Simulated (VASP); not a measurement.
# Hf8N2O17 in VASP: single point with PBE+D3(BJ)

Aim: the single point of Hf8N2O17 with PBE+D3(BJ).

All numbers are computed with VASP 6.6.1; they aren't measurements. Logs are shortened: lines on timing, memory, paths and dates and some standing lists are left out, and cuts for length are marked.

## Step 1: The cell of the first run

The cell holds a slab with vacuum, 27 atoms: a = 7.174 Å, b = 5.073 Å, c = 25.819 Å, α = 90.00°, β = 90.00°, γ = 90.00°.

## Step 2: Single point, PBE+D3(BJ)

Contents of INCAR:

```
SYSTEM = Hf8N2O17
PREC = Accurate ; ENCUT = 520
EDIFF = 1E-6 ; ISMEAR = 0
SIGMA = 0.05 ; LREAL = Auto
LASPH = .True. ; NELM = 60
ALGO = Normal ; ISIF = 2
LWAVE = .False. ; LCHARG = .False.
LDIPOL = .True. ; IDIPOL = 3
DIPOL = 0.5 0.5 0.439 ; GGA = PE
IVDW = 12 ; NBANDS = 115
```

Contents of KPOINTS:

```
Automatic mesh
0
Gamma
  2 3 1
  0 0 0
```

Contents of POSCAR:

```
Hf8N2O17
1.0
    7.1741418983      0.0000000000      0.0000000000
    0.0000000000      5.0728843854      0.0000000000
    0.0000000000      0.0000000000     25.8185064237
Hf O N
8 17 2
Direct
    0.2500000000      0.5000000000      0.3098552592
    0.7500000000      0.5000000000      0.3098552592
    0.5000000000      0.0000000000      0.3793223091
    0.0000000000      0.0000000000      0.3793223091
    0.7500000000      0.4999243428      0.4562306025
    0.2500000000      0.4998131596      0.4567071751
   -0.0001796670     -0.0002066905      0.5113377175
    0.5001796670     -0.0002066905      0.5113377175
    0.5000000000      0.7500000000      0.3098552592
    0.0000000000      0.7500000000      0.3098552592
    0.5000000000      0.2500000000      0.3098552592
    0.0000000000      0.2500000000      0.3098552592
    0.7500000000      0.2500000000      0.3793223091
    0.2500000000      0.2500000000      0.3793223091
    0.7500000000      0.7500000000      0.3793223091
    0.2500000000      0.7500000000      0.3793223091
    0.0006550359      0.7468680363      0.4502222261
    0.4993449641      0.7468680363      0.4502222261
    0.0001066637      0.2512182506      0.4502111521
    0.4998933363      0.2512182506      0.4502111521
    0.2500000000      0.2419398240      0.5211341461
    0.7500000000      0.2435107704      0.5208242008
    0.2500000000      0.7600666455      0.5210564804
    0.7500000000      0.7611227660      0.5201476610
    0.7500000000      0.1751960290      0.6374262705
    0.7500000000      0.6333755629      0.6365109920
    0.7500000000      0.4098247118      0.6368607473
```

Potentials or basis: VASP PAW PBE potentials, release 64 (Hf_pv, O, N).

Command:

```console
$ cat potpaw_PBE.64/Hf_pv/POTCAR potpaw_PBE.64/O/POTCAR potpaw_PBE.64/N/POTCAR > POTCAR
$ mpirun -np 1 vasp_std > vasp.out
```

OUTCAR:

```text
SYSTEM = Hf8N2O17
   PREC = Accurate
   ENCUT = 520
   EDIFF = 1E-6
   ISMEAR = 0
   LREAL = Auto
   LASPH = .True.
   NELM = 60
   ISIF = 2
   GGA = PE
   IVDW = 12
 IVDW          = 12

 ion  position               nearest neighbor table
   1  0.250  0.500  0.310-  14 2.20  16 2.20  11 2.20  12 2.20   9 2.20  10 2.20   3 3.59   4 3.59
                             3 3.59   4 3.59   2 3.59   2 3.59   6 3.79
   2  0.750  0.500  0.310-  13 2.20  15 2.20  11 2.20  12 2.20   9 2.20  10 2.20   3 3.59   4 3.59
                             3 3.59   4 3.59   1 3.59   1 3.59   5 3.78
   3  0.500  0.000  0.379-   9 2.20  11 2.20  13 2.20  14 2.20  15 2.20  16 2.20  20 2.23  18 2.24
                             8 3.41   2 3.59   1 3.59   1 3.59   2 3.59   4 3.59   4 3.59   5 3.69
   4  0.000  0.000  0.379-  10 2.20  12 2.20  13 2.20  14 2.20  15 2.20  16 2.20  19 2.23  17 2.24
                             7 3.41   2 3.59   1 3.59   1 3.59   2 3.59   3 3.59   3 3.59   5 3.69
   5  0.750  0.500  0.456-  22 2.11  24 2.12  17 2.20  18 2.20  19 2.20  20 2.20  13 2.36  15 2.36
                             7 3.42   8 3.42   7 3.42   8 3.42   6 3.59   6 3.59   3 3.69   4 3.69
   6  0.250  0.500  0.457-  21 2.12  23 2.12  17 2.19  18 2.19  19 2.20  20 2.20  14 2.37  16 2.37
                             7 3.41   8 3.41   7 3.41   8 3.41   5 3.59   5 3.59   3 3.69   4 3.69
   7  1.000  1.000  0.511-  19 2.03  17 2.03  24 2.17  23 2.18  21 2.19  22 2.19   4 3.41   6 3.41
                             6 3.41   5 3.42   5 3.42   8 3.58   8 3.59
   8  0.500  1.000  0.511-  20 2.03  18 2.03  24 2.17  23 2.18  21 2.19  22 2.19   3 3.41   6 3.41
                             6 3.41   5 3.42   5 3.42   7 3.58   7 3.59
   9  0.500  0.750  0.310-   3 2.20   2 2.20   1 2.20
  10  0.000  0.750  0.310-   4 2.20   2 2.20   1 2.20
  11  0.500  0.250  0.310-   3 2.20   2 2.20   1 2.20
  12  0.000  0.250  0.310-   4 2.20   2 2.20   1 2.20
  13  0.750  0.250  0.379-   2 2.20   3 2.20   4 2.20   5 2.36
  14  0.250  0.250  0.379-   1 2.20   3 2.20   4 2.20   6 2.37
  15  0.750  0.750  0.379-   2 2.20   3 2.20   4 2.20   5 2.36
  16  0.250  0.750  0.379-   1 2.20   3 2.20   4 2.20   6 2.37
  17  0.001  0.747  0.450-   7 2.03   6 2.19   5 2.20   4 2.24
  18  0.499  0.747  0.450-   8 2.03   6 2.19   5 2.20   3 2.24
  19  0.000  0.251  0.450-   7 2.03   6 2.20   5 2.20   4 2.23
  20  0.500  0.251  0.450-   8 2.03   6 2.20   5 2.20   3 2.23
  21  0.250  0.242  0.521-   6 2.12   7 2.19   8 2.19
  22  0.750  0.244  0.521-   5 2.11   7 2.19   8 2.19
  23  0.250  0.760  0.521-   6 2.12   7 2.18   8 2.18
  24  0.750  0.761  0.520-   5 2.12   7 2.17   8 2.17
  25  0.750  0.175  0.637-  27 1.19
  26  0.750  0.633  0.637-  27 1.13
  27  0.750  0.410  0.637-  26 1.13  25 1.19

  LATTYP: Found a simple orthorhombic cell.
 ALAT       =     5.0728843854
 B/A-ratio  =     1.4142135624
 C/A-ratio  =     5.0895120926

  Lattice vectors:

 A1 = (   0.0000000000,  -5.0728843854,   0.0000000000)
 A2 = (   7.1741418983,   0.0000000000,   0.0000000000)
 A3 = (   0.0000000000,   0.0000000000,  25.8185064237)

Analysis of symmetry for initial positions (statically):
=====================================================================
 Subroutine PRICEL returns:
 Original cell was already a primitive cell.

 Routine SETGRP: Setting up the symmetry group for a
 simple orthorhombic supercell.

 Subroutine GETGRP returns: Found  2 space group operations
 (whereof  1 operations were pure point group operations)
 out of a pool of  8 trial point group operations.

The static configuration has the point symmetry C_1 .
 The point group associated with its full space group is C_1h.

Analysis of symmetry for dynamics (positions and initial velocities):
=====================================================================
 Subroutine PRICEL returns:
 Original cell was already a primitive cell.

 Routine SETGRP: Setting up the symmetry group for a
 simple orthorhombic supercell.

 Subroutine GETGRP returns: Found  2 space group operations
 (whereof  1 operations were pure point group operations)
 out of a pool of  8 trial point group operations.

The dynamic configuration has the point symmetry C_1 .
 The point group associated with its full space group is C_1h.

 Subroutine INISYM returns: Found  2 space group operations
 (whereof  1 operations are pure point group operations),
 and found     1 'primitive' translations

----------------------------------------------------------------------------------------

                                     Primitive cell

  volume of cell :     939.6282

  direct lattice vectors                    reciprocal lattice vectors
[... 79 lines left out ...]
     0.000000000  0.000000000  0.038731907     0.000000000  0.000000000  1.000000000

  Length of vectors
     0.069694746  0.065708837  0.038731907

  Shift w.r.t. Gamma in fractional coordinates (k-lattice)
     0.000000000  0.000000000  0.000000000

 Subroutine IBZKPT returns following result:
 ===========================================

 Found      4 irreducible k-points:

 Following reciprocal coordinates:
            Coordinates               Weight
  0.000000  0.000000  0.000000      1.000000
  0.500000  0.000000  0.000000      1.000000
  0.000000  0.333333  0.000000      2.000000
  0.500000  0.333333  0.000000      2.000000
   k-points           NKPTS =      4   k-points in BZ     NKDIM =      4   number of bands    NBANDS=    115
   number of dos      NEDOS =    301   number of ions     NIONS =     27
   total plane-waves  NPLWV = 414720
   dimension x,y,z NGX =    54 NGY =   40 NGZ =  192
   dimension x,y,z NGXF=   108 NGYF=   80 NGZF=  384
   ions per type =               8  17   2
   NGX,Y,Z   is equivalent  to a cutoff of  12.51, 13.11, 12.36 a.u.
   NGXF,Y,Z  is equivalent  to a cutoff of  25.03, 26.22, 24.73 a.u.
 SYSTEM =  Hf8N2O17
   PREC   = accura    normal or accurate (medium, high low for compatibility)
   ISTART =      0    job   : 0-new  1-cont  2-samecut
   ICHARG =      2    charge: 1-file 2-atom 10-const
   ISPIN  =      1    spin polarized calculation?
   LNONCOLLINEAR =      F non collinear calculations
   LSORBIT =      F    spin-orbit coupling
   LASPH  =      T    aspherical Exc in radial PAW
   ENCUT  =  520.0 eV  38.22 Ry    6.18 a.u.  13.34  9.43 48.01*2*pi/ulx,y,z
   NELM   =     60;   NELMIN=  2; NELMDL= -5     # of ELM steps
   EDIFF  = 0.1E-05   stopping-criterion for ELM
   LREAL  =      T    real-space projection
   EDIFFG = 0.1E-04   stopping-criterion for IOM
   NSW    =      0    number of steps for IOM
   IBRION =     -1    ionic relax: 0-MD 1-quasi-New 2-CG
   NFREE  =      0    steps in history (QN), initial steepest desc. (CG)
   ISIF   =      2    stress and relaxation
   ISYM   =      2    0-nonsym 1-usesym 2-fastsym
   POTIM  = 0.5000    time-step for ionic-motion
   TEBEG  =    0.0;   TEEND  =   0.0 temperature during run
   PSTRESS=    0.0 pullay stress
   NELECT =     192.0000    total number of electrons
   NUPDOWN=      -1.0000    fix difference up-down
   EMIN   =  10.00;   EMAX   =-10.00  energy-range for DOS
   EFERMI =   0.00;   METHOD = LEGACY
   ISMEAR =     0;   SIGMA  =   0.05  broadening in eV -4-tet -1-fermi 0-gaus
   EFERMI_NEDOS =   21; number of points for ismear=-14 and -15
   IALGO  =     38    algorithm
   IMIX   =      4    mixing-type and parameters
     AMIX     =   0.40;   BMIX     =  1.00
     AMIX_MAG =   1.60;   BMIX_MAG =  1.00
  volume/ion in A,a.u.               =      34.80       234.85
  Fermi-wavevector in a.u.,A,eV,Ry     =   0.964251  1.822169 12.650413  0.929779
  Thomas-Fermi vector in A             =   2.093866
   LORBIT       =      0    0 simple, 1 ext, 2 COOP (PROOUT), +10 PAW based schemes
   GGA     = PE    functional components
   LHFCALC =     F    Hartree Fock is set to
   AEXX    =    0.0000 exact exchange contribution
   IVDW    =    12    specifies the selected vdW correction
   LEPSILON=     F    determine dielectric tensor
   LRPA    =     F    only Hartree local field effects (RPA)
 non-spin polarized calculation
 Gauss-broadening in eV      SIGMA  =   0.05
  energy-cutoff  :      520.00
  volume of cell :      939.63
 maximum number of plane-waves:     25349
 NGX is ok and might be reduce to    54
   NGX = 27   NGY = 19   NGZ = 97

 number of electron     191.9999939 magnetization

 dipolmoment           0.000000      0.000000      0.096353 electrons x Angstroem

 Free energy of the ion-electron system (eV)
  ---------------------------------------------------
  ext. energy  EPLUGINS =         0.00000000
  ---------------------------------------------------
  free energy    TOTEN  =      -255.59958360 eV

  energy without entropy =     -255.59958360  energy(sigma->0) =     -255.59958360

 E-fermi :  -0.7292     XC(G=0):  -4.3420

 val. band max:       -1.0283138737   @ k =   0.0000   0.0000   0.0000
 cond. band min:       0.6236032322   @ k =   0.0000   0.0000   0.0000
 fundamental gap:      1.6519171059
 Fermi energy:        -0.7292208174

 k-point     1 :       0.0000    0.0000    0.0000
  band No.  band energies     occupation
      1     -32.7745      2.00000
      2     -32.7129      2.00000
      3     -32.6288      2.00000
      4     -32.5397      2.00000
      5     -32.5280      2.00000
      6     -32.4414      2.00000
[... 433 lines left out ...]
    107       2.3566      0.00000
    108       2.3667      0.00000
 [bands above 108 left out]

------------------------ aborting loop because EDIFF is reached ----------------------------------------

 vacuum level on the upper side and lower side of the slab       (xc-potential included)         0.106        -0.359

 Edisp (eV)   -4.10570

 E8    (eV) :    -1.8127

  FORCE on cell =-STRESS in cart. coord.  units (eV):
  Direction    XX          YY          ZZ          XY          YZ          ZX
  --------------------------------------------------------------------------------------
  -------------------------------------------------------------------------------------
  Total     -39.26384    -0.37968   -14.11730     0.00000    -0.02490     0.00000
  in kB     -66.94950    -0.64740   -24.07166     0.00000    -0.04246     0.00000
  external pressure =      -30.56 kB  Pullay stress =        0.00 kB

 VOLUME and BASIS-vectors are now :
 -----------------------------------------------------------------------------
  energy-cutoff  :      520.00
  volume of cell :      939.63
      direct lattice vectors                 reciprocal lattice vectors
     7.174141898  0.000000000  0.000000000     0.139389493  0.000000000  0.000000000
     0.000000000  5.072884385  0.000000000     0.000000000  0.197126511  0.000000000
     0.000000000  0.000000000 25.818506424     0.000000000  0.000000000  0.038731907

 POSITION                                       TOTAL-FORCE (eV/Angst)
 -----------------------------------------------------------------------------------
      1.79354      2.53644      8.00000         0.000000      0.008400      4.794892
      5.38061      2.53644      8.00000         0.000000      0.002396      4.755748
      3.58707      0.00000      9.79354        -0.052170     -0.015575     -3.153562
      0.00000      0.00000      9.79354         0.052170     -0.015575     -3.153562
      5.38061      2.53606     11.77919         0.000000      0.002701      0.015721
      1.79354      2.53549     11.79150         0.000000      0.005375      0.012381
[... 19 lines left out ...]
      5.38061      3.21304     16.43376         0.000000      0.811033     -0.000626
      5.38061      2.07899     16.44279         0.000000     -0.039771     -0.015127
 -----------------------------------------------------------------------------------
    total drift:                               -0.000000      0.000563      0.012091

  FREE ENERGIE OF THE ION-ELECTRON SYSTEM (eV)
  ---------------------------------------------------
  free  energy   TOTEN  =      -259.7052854872 eV

  energy  without entropy=     -259.7052854872  energy(sigma->0) =     -259.70528549

 vacuum level on the upper side and lower side of the slab         2.866         2.390
```

Wall time 17 min (1 thread of Intel Xeon Platinum 8375C at 2.90GHz (Ice Lake), shared host); peak memory 0.95 GiB.

What came out:

```
Free energy                : -259.7053 eV
Largest force              : 4.795 eV/Å
Band gap on the k mesh     : 1.65 eV
Dispersion energy per atom : -0.152 eV
```

Forces on the atoms (eV/Å):
```
Hf   0.000  0.008  4.795
Hf   0.000  0.002  4.756
Hf  -0.052 -0.016 -3.154
Hf   0.052 -0.016 -3.154
Hf   0.000  0.003  0.016
Hf   0.000  0.005  0.012
Hf  -0.004 -0.005 -0.204
Hf   0.004 -0.005 -0.204
O    0.011 -1.012 -0.870
O   -0.011 -1.012 -0.870
O    0.008  1.004 -0.862
O   -0.008  1.004 -0.862
O    0.000  0.401  0.227
O    0.000  0.391  0.218
O    0.000 -0.378  0.238
O    0.000 -0.376  0.189
O    0.000  0.023  0.049
O    0.000  0.023  0.049
O   -0.002 -0.020  0.047
O    0.002 -0.020  0.047
O    0.000 -0.045 -0.113
O    0.000 -0.043 -0.116
O    0.000  0.044 -0.114
O    0.000  0.040 -0.120
O    0.000 -0.772  0.014
N    0.000  0.811 -0.001
N    0.000 -0.040 -0.015
```

Caveat: the k points lie up to 0.44 Å⁻¹ apart; the standard files for N, O and F lose accuracy on very short bonds; spin-orbit coupling is left out, which moves the levels of the heavy elements.
